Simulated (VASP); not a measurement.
Input of a VASP 6.6.1 run:

INCAR

```
SYSTEM = BeNi
ALGO = Fast
EDIFF = 1E-8
ENCUT = 520
GGA = PS
GGA_COMPAT = .False.
ISIF = 2
ISMEAR = -1
LASPH = .True.
LCHARG = .False.
LEFG = .True.
LMAXMIX = 4
LORBIT = 11
LORBMOM = .True.
LREAL = .False.
LSORBIT = .True.
LWAVE = .False.
MAGMOM = 0 0 0 0 0 0
NBANDS = 24
NELM = 150
PREC = Accurate
SIGMA = 0.03
```

File KPOINTS:

```
k-points
0
Gamma
  14 14 14
  0 0 0
```

File POSCAR:

```
BeNi
1.0
    2.5869995900      0.0000000000      0.0000000000
    0.0000000000      2.5869995900      0.0000000000
    0.0000000000      0.0000000000      2.5869995900
Be Ni
1 1
Direct
    0.0000000000      0.0000000000      0.0000000000
    0.5000000000      0.5000000000      0.5000000000
```

Potentials or basis: VASP PAW PBE potentials, release 64 (Be, Ni).

Command:

```bash
$ cat potpaw_PBE.64/Be/POTCAR potpaw_PBE.64/Ni/POTCAR > POTCAR
$ mpirun -np 1 vasp_ncl > vasp.out
```

Problem. Estimate the net moment.

Solution. 0.00 μB per cell.

Problem. Predict the pressure.

Solution. -0.6 GPa.

Electric field gradients, principal values (V/Å²):
```
atom    Vxx    Vyy    Vzz
1 Be  0.000  0.000  0.000
2 Ni  0.000  0.000  0.000
```

Caveat: the PAW data sets were made with another functional, which shifts forces and pressure a little.

The VASP run behind this (2 atoms in its input) needed 84 s on one MPI rank of Intel Xeon Platinum 8375C (Ice Lake). The host was shared, so the time is rough.
